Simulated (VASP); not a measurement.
# Lattice of LaNi2P2, functional by functional, part 2 of 3

Aim: relax LaNi2P2 at several levels of theory and compare the cells. The starting structure is a computed structure from the Materials Project. The first relaxation on each setting starts from this cell expanded by 3 % in volume.

VASP 6.6.1.

Results so far: PBEsol 14.91 Å³ an atom; LDA 14.58 Å³ an atom.

## Step 4: Relaxation with PBE

Level of this step: PBE, spin-polarised from an antiferromagnetic start; plane waves and PAW (La, Ni, P) (VASP).

PBE, the usual starting point, adds the gradient of the density. This run starts from the cell of an earlier relaxation, which isn't shown; the restart sets up the plane waves anew.

Input file INCAR:

```
SYSTEM = LaNi2P2
PREC = Accurate
ENCUT = 450
EDIFF = 1E-06
NELM = 150
ISMEAR = 1
SIGMA = 0.15
LREAL = .FALSE.
ALGO = Normal
GGA = PE
NBANDS = 29
ISPIN = 2
MAGMOM = 0 1 -1 0 0
LASPH = .TRUE.
LMAXMIX = 6
AMIX = 0.2
BMIX = 1E-04
AMIX_MAG = 0.8
BMIX_MAG = 1E-04
LORBIT = 11
LWAVE = .FALSE.
LCHARG = .FALSE.
KPAR = 8
IBRION = 2
NSW = 50
ISIF = 3
EDIFFG = -0.006
```

Input file POSCAR:

```
LaNi2P2
1.0
   -4.0117761915      0.0000000000      0.0000000000
    0.0000000000      4.0117761915      0.0000000000
    2.0058880958     -2.0058880958     -4.8176986866
La Ni P
1 2 2
Direct
    0.0000000000      0.0000000000      0.0000000000
    0.7500000000      0.2500000000      0.5000000000
    0.2500000000      0.7500000000      0.5000000000
    0.6308390735      0.6308390735      0.2616781470
    0.3691609265      0.3691609265      0.7383218530
```

Input file KPOINTS:

```
Automatic mesh
0
Gamma
8 8 8
0 0 0
```

The projector-augmented-wave data sets are La, Ni and P (PBE family, release 64).

The run is started by

```console
$ mpirun -np 8 vasp_std
```

The log of the run:

```text
[banner, memory and clock lines left out]
running    8 mpi-ranks, on    1 nodes
[...]
[... a notice as in an earlier step ...]

 LDA part: xc-table for (Slater+PW92), standard interpolation
 POSCAR, INCAR and KPOINTS ok, starting setup
[...]
entering main loop
       N       E                     dE             d eps       ncg     rms          rms(c)
DAV:   1     0.285701012817E+03    0.28570E+03   -0.14667E+04  7124   0.180E+03
DAV:   2     0.100809310263E+02   -0.27562E+03   -0.25676E+03  7316   0.310E+02
DAV:   3    -0.319228851791E+02   -0.42004E+02   -0.39256E+02  8992   0.133E+02
DAV:   4    -0.355821914738E+02   -0.36593E+01   -0.35297E+01 12344   0.404E+01
[...]
DAV:  16    -0.316374501518E+02    0.18213E-05   -0.12524E-05 11064   0.293E-02    0.117E-02
DAV:  17    -0.316374493096E+02    0.84212E-06   -0.16400E-05 12673   0.338E-02    0.720E-03
DAV:  18    -0.316374486872E+02    0.62242E-06   -0.19566E-06  6896   0.141E-02
   1 F= -.31637449E+02 E0= -.31636772E+02  d E =-.316374E+02  mag=     0.0000
[...]
reached required accuracy - stopping structural energy minimisation
```

The job ended after 41 s (8 MPI ranks of Intel Xeon Platinum 8488C (Sapphire Rapids), shared host; peak memory 2.8 GiB).

Parts of OUTCAR (step 4):

```text
  Total       -0.0167713     -0.0167713     -0.0006805      0.0000000     -0.0000000      0.0000000
  in kB       -0.3465481     -0.3465481     -0.0140623      0.0000000     -0.0000000      0.0000000
  external PRESSURE =      -0.2357195 kB  Pullay stress =       0.0000000 kB

 POSITION                                       TOTAL-FORCE (eV/Angst)
 -----------------------------------------------------------------------------------
      0.00000      0.00000      0.00000        -0.000000     -0.000000      0.000000
     -2.00589     -0.00000     -2.40885        -0.000000      0.000000     -0.000000
      0.00000      2.00589     -2.40885         0.000000      0.000000      0.000000
     -2.00589      2.00589     -1.26069         0.000000     -0.000000     -0.001578
      0.00000     -0.00000     -3.55701        -0.000000      0.000000      0.001578
 -----------------------------------------------------------------------------------
    total drift:                               -0.000000      0.000000     -0.000000

  FREE ENERGIE OF THE ION-ELECTRON SYSTEM (eV)
  ---------------------------------------------------
  free  energy   TOTEN  =       -31.6374486872 eV

  energy  without entropy=      -31.6354193068  energy(sigma->0) =      -31.63677223

 magnetization (x)
# of ion       s       p       d       f       tot
--------------------------------------------------
    1        0.000   0.000   0.000   0.000   0.000
    2        0.000   0.000  -0.000   0.000  -0.000
    3       -0.000  -0.000   0.000   0.000   0.000
    4        0.000   0.000   0.000   0.000   0.000
    5        0.000   0.000   0.000   0.000   0.000
--------------------------------------------------
tot          0.000   0.000   0.000   0.000   0.000

[... 2 parts as in an earlier step ...]

[... 2 further parts left out ...]
[key lines of the parts left out:]
E-fermi :  10.2888
```

With PBE the relaxed cell holds 15.508 Å³ an atom, +0.74 % against the starting cell, with a = 4.012 Å and c = 9.635 Å. That is +4.01 % from PBEsol.

## Step 5: Relaxation with PBEsol + D3(BJ)

D3 with Becke-Johnson damping keeps a finite attraction at short range. This run starts from the cell of an earlier relaxation, which isn't shown; the restart sets up the plane waves anew.

Changes to INCAR since step 4:

```diff
@@ -9,3 +9,4 @@
 ALGO = Normal
-GGA = PE
+GGA = PS
+IVDW = 12
 NBANDS = 29
```

Input file POSCAR:

```
LaNi2P2
1.0
   -3.9231437844      0.0000000000      0.0000000000
    0.0000000000      3.9231437844      0.0000000000
    1.9615718922     -1.9615718922     -4.6658427429
La Ni P
1 2 2
Direct
    0.0000000000      0.0000000000      0.0000000000
    0.7500000000      0.2500000000      0.5000000000
    0.2500000000      0.7500000000      0.5000000000
    0.6284282395      0.6284282395      0.2568564789
    0.3715717605      0.3715717605      0.7431435211
```

KPOINTS is that of step 4.

The run is started by

```console
$ mpirun -np 8 vasp_std
```

The log of the run:

```text
[banner, memory and clock lines left out]
running    8 mpi-ranks, on    1 nodes
[...]
[... a notice as in an earlier step ...]

 [... a notice as in an earlier step ...]

 LDA part: xc-table for (Slater+PW92), standard interpolation
 POSCAR, INCAR and KPOINTS ok, starting setup
[...]
entering main loop
       N       E                     dE             d eps       ncg     rms          rms(c)
DAV:   1     0.284898713232E+03    0.28490E+03   -0.14643E+04  7212   0.182E+03
DAV:   2     0.654588155894E+01   -0.27835E+03   -0.25812E+03  7190   0.317E+02
DAV:   3    -0.355789834698E+02   -0.42125E+02   -0.39342E+02  8934   0.136E+02
DAV:   4    -0.393243139982E+02   -0.37453E+01   -0.36115E+01 12413   0.409E+01
[...]
DAV:  15    -0.345100781132E+02   -0.13373E-03   -0.34171E-04 11806   0.123E-01    0.483E-02
DAV:  16    -0.345101101986E+02   -0.32085E-04   -0.12113E-04 13340   0.500E-02    0.342E-02
DAV:  17    -0.345101110702E+02   -0.87165E-06   -0.30331E-06  7581   0.107E-02
   1 F= -.37034755E+02 E0= -.37033905E+02  d E =-.370348E+02  mag=     0.0000
[... from here on, the cycles between the ionic steps are left out ...]
   2 F= -.37034387E+02 E0= -.37033550E+02  d E =0.368591E-03  mag=     0.0000
   3 F= -.37034713E+02 E0= -.37033867E+02  d E =0.422473E-04  mag=    -0.0000
   4 F= -.37034752E+02 E0= -.37033903E+02  d E =0.346078E-05  mag=    -0.0000
   5 F= -.37034764E+02 E0= -.37033915E+02  d E =-.917794E-05  mag=     0.0000
   6 F= -.37034771E+02 E0= -.37033921E+02  d E =-.161452E-04  mag=    -0.0000
   7 F= -.37034773E+02 E0= -.37033923E+02  d E =-.181289E-04  mag=     0.0000
[...]
reached required accuracy - stopping structural energy minimisation
```

Wall time 1.8 min (8 MPI ranks); peak memory 2.9 GiB; 14 min of CPU time.

OUTCAR, selected parts (step 5):

```text
 Edisp (eV)   -2.52445

 Edisp (eV)   -2.52455

  Total       0.00876     0.00876     0.02571     0.00000    -0.00000    -0.00000
  in kB       0.19533     0.19533     0.57366     0.00000    -0.00000    -0.00000
  external pressure =        0.32 kB  Pullay stress =        0.00 kB

 POSITION                                       TOTAL-FORCE (eV/Angst)
 -----------------------------------------------------------------------------------
      1.96159     -1.96159     -4.66591        -0.000000      0.000000      0.000000
     -1.96159      0.00000     -2.33295        -0.000000     -0.000000      0.000000
      0.00000      1.96159     -2.33295         0.000000      0.000000     -0.000000
     -1.96159      1.96159     -1.19847        -0.000000      0.000000      0.000757
      0.00000     -0.00000     -3.46744         0.000000     -0.000000     -0.000757
 -----------------------------------------------------------------------------------
    total drift:                               -0.000000      0.000000     -0.000000

  FREE ENERGIE OF THE ION-ELECTRON SYSTEM (eV)
  ---------------------------------------------------
  free  energy   TOTEN  =       -37.0347732449 eV

  energy  without entropy=      -37.0322217893  energy(sigma->0) =      -37.03392276

 magnetization (x)
# of ion       s       p       d       f       tot
--------------------------------------------------
    1        0.000   0.000   0.000   0.000   0.000
    2        0.000  -0.000   0.000   0.000   0.000
    3       -0.000   0.000  -0.000   0.000  -0.000
    4        0.000   0.000   0.000   0.000   0.000
    5        0.000   0.000   0.000   0.000   0.000
--------------------------------------------------
tot          0.000   0.000   0.000   0.000   0.000

[... 2 parts as in an earlier step ...]

[... 2 further parts left out ...]
[key lines of the parts left out:]
E-fermi :  11.2044
```

With PBEsol + D3(BJ) the relaxed cell holds 14.363 Å³ an atom, -6.70 % against the starting cell, with a = 3.923 Å and c = 9.332 Å. That is -3.67 % from PBEsol.

## Step 6: Relaxation with r2SCAN

r2SCAN adds the kinetic-energy density, costs more than a GGA and is run with LASPH. This run starts from the cell of an earlier relaxation, which isn't shown; the restart sets up the plane waves anew.

Changes to INCAR since step 5:

```diff
@@ -9,4 +9,4 @@
 ALGO = Normal
-GGA = PS
-IVDW = 12
+METAGGA = R2SCAN
+LASPH = .TRUE.
 NBANDS = 29
@@ -14,3 +14,2 @@
 MAGMOM = 0 1 -1 0 0
-LASPH = .TRUE.
 LMAXMIX = 6
```

Input file POSCAR:

```
LaNi2P2
1.0
   -3.9926113208      0.0000000000      0.0000000000
    0.0000000000      3.9926113208      0.0000000000
    1.9963056604     -1.9963056604     -4.8294519009
La Ni P
1 2 2
Direct
    0.0000000000      0.0000000000      0.0000000000
    0.7500000000      0.2500000000      0.5000000000
    0.2500000000      0.7500000000      0.5000000000
    0.6342814252      0.6342814252      0.2685628504
    0.3657185748      0.3657185748      0.7314371496
```

KPOINTS is that of step 5.

The run is started by

```console
$ mpirun -np 8 vasp_std
```

The log of the run:

```text
[banner, memory and clock lines left out]
running    8 mpi-ranks, on    1 nodes
[...]
[... a notice as in an earlier step ...]

 [... a notice as in an earlier step ...]

 LDA part: xc-table for (None), standard interpolation
 POSCAR, INCAR and KPOINTS ok, starting setup
[...]
entering main loop
       N       E                     dE             d eps       ncg     rms          rms(c)
DAV:   1     0.248790486147E+03    0.24879E+03   -0.15206E+04  7156   0.185E+03
DAV:   2    -0.404148469206E+02   -0.28921E+03   -0.26862E+03  7260   0.323E+02
DAV:   3    -0.843822900398E+02   -0.43967E+02   -0.41397E+02  9002   0.141E+02
DAV:   4    -0.881254042365E+02   -0.37431E+01   -0.36457E+01 12492   0.424E+01
[...]
DAV:  38    -0.769105807793E+02   -0.46514E-04   -0.96166E-05 10687   0.586E-02    0.838E-03
DAV:  39    -0.769105720615E+02    0.87178E-05   -0.37573E-05 11217   0.536E-02    0.334E-03
DAV:  40    -0.769105721384E+02   -0.76917E-07   -0.36793E-06 10428   0.858E-03
   1 F= -.76910572E+02 E0= -.76910000E+02  d E =-.769106E+02  mag=     0.0000
[...]
reached required accuracy - stopping structural energy minimisation
```

It took 7.7 min on 8 MPI ranks; peak memory 2.9 GiB.

Parts of OUTCAR (step 6):

```text
  Total        0.0014797      0.0014797     -0.0267083      0.0000000     -0.0000000      0.0000000
  in kB        0.0307948      0.0307948     -0.5558337      0.0000000     -0.0000000      0.0000000
  external PRESSURE =      -0.1647480 kB  Pullay stress =       0.0000000 kB

 POSITION                                       TOTAL-FORCE (eV/Angst)
 -----------------------------------------------------------------------------------
      0.00000      0.00000      0.00000         0.000000     -0.000000      0.000000
     -1.99631      0.00000     -2.41473         0.000000      0.000000     -0.000000
      0.00000      1.99631     -2.41473        -0.000000     -0.000000      0.000000
     -1.99631      1.99631     -1.29701         0.000000     -0.000000      0.004306
      0.00000      0.00000     -3.53244         0.000000     -0.000000     -0.004306
 -----------------------------------------------------------------------------------
    total drift:                               -0.000000     -0.000000      0.000000

  FREE ENERGIE OF THE ION-ELECTRON SYSTEM (eV)
  ---------------------------------------------------
  free  energy   TOTEN  =       -76.9105721384 eV

  energy  without entropy=      -76.9088547529  energy(sigma->0) =      -76.90999968

[... 3 parts as in an earlier step ...]

[... 2 further parts left out ...]
[key lines of the parts left out:]
E-fermi :  10.4021
```

With r2SCAN the relaxed cell holds 15.397 Å³ an atom, +0.02 % against the starting cell, with a = 3.993 Å and c = 9.659 Å. That is +3.27 % from PBEsol.

## Step 7: Relaxation with r2SCAN + rVV10

rVV10 adds a nonlocal correlation energy for dispersion. This run starts from the cell of an earlier relaxation, which isn't shown; the restart sets up the plane waves anew.

Changes to INCAR since step 6:

```diff
@@ -10,2 +10,6 @@
 METAGGA = R2SCAN
+LUSE_VDW = .TRUE.
+IVDW_NL = 2
+BPARAM = 11.95
+CPARAM = 0.0093
 LASPH = .TRUE.
```

Input file POSCAR:

```
LaNi2P2
1.0
   -3.9870880944      0.0000000000      0.0000000000
    0.0000000000      3.9870880944      0.0000000000
    1.9935440472     -1.9935440472     -4.7974762924
La Ni P
1 2 2
Direct
    0.0000000000      0.0000000000      0.0000000000
    0.7500000000      0.2500000000      0.5000000000
    0.2500000000      0.7500000000      0.5000000000
    0.6333172017      0.6333172017      0.2666344033
    0.3666827983      0.3666827983      0.7333655967
```

KPOINTS is that of step 6.

The run is started by

```console
$ mpirun -np 8 vasp_std
```

The log of the run:

```text
[banner, memory and clock lines left out]
running    8 mpi-ranks, on    1 nodes
[...]
[... a notice as in an earlier step ...]

|                                                                             |
|               ----> ADVICE to this user running VASP <----                  |
|                                                                             |
|     You have switched on vdW-DFT.                                           |
|     This routine was written and supplied by Jiri Klimes. We recommend      |
|     that you carefully read and cite the following publications:            |
|       J. Klimes, D.R. Bowler, A. Michelides                                 |
|          J. Phys.: Cond Matt. 22 022201 (2010)                              |
|       J. Klimes, D.R. Bowler, A. Michelides                                 |
|          Phys. Rev. B. 83, 195131 (2011)                                    |
|     and references therein.                                                 |
[...]
DAV:   9    -0.761548804791E+02    0.41634E-06   -0.89046E-07  5944   0.800E-03
Total rVV10 correction in eV:      0.7520036    45.4542363
Total rVV10 correction in eV:      0.7520036    45.4542363
Total rVV10 correction in eV:      0.7520036    45.4542363
Total rVV10 correction in eV:      0.7520036    45.4542363
Total rVV10 correction in eV:      0.7520036    45.4542363
Total rVV10 correction in eV:      0.7520036    45.4542363
Total rVV10 correction in eV:      0.7520036    45.4542363
Total rVV10 correction in eV:      0.7520036    45.4542363
Total rVV10 correction in eV:      0.7520151    45.4542370
Total rVV10 correction in eV:      0.7520151    45.4542370
Total rVV10 correction in eV:      0.7520151    45.4542370
Total rVV10 correction in eV:      0.7520151    45.4542370
Total rVV10 correction in eV:      0.7520151    45.4542370
Total rVV10 correction in eV:      0.7520151    45.4542370
Total rVV10 correction in eV:      0.7520151    45.4542370
Total rVV10 correction in eV:      0.7520151    45.4542370
   2 F= -.76154880E+02 E0= -.76154343E+02  d E =-.805056E-05  mag=     0.0000
 trial-energy change:   -0.000008  1 .order   -0.000009   -0.000024    0.000006
 step:   0.7992(harm=  0.7992)  dis= 0.00005  next Energy=   -76.154882 (dE=-0.967E-05)
 reached required accuracy - stopping structural energy minimisation
```

Wall time 5.3 min (8 MPI ranks); peak memory 3.9 GiB; 42 min of CPU time.

(Continued in part 3 of 3.)

[Lines on the potential files, build, host, timing and source positions are cut from VASP's logs without a mark.]

[Logs are printed without paths, hosts, clocks, repeated set-up lines and the standing remarks that a program may print on its own settings, such as how far it seeks lower states.]

[Hosts, paths, dates, database ids (printed as entryN), source tags and the programs' standing remarks are cut or masked in the printed files.]
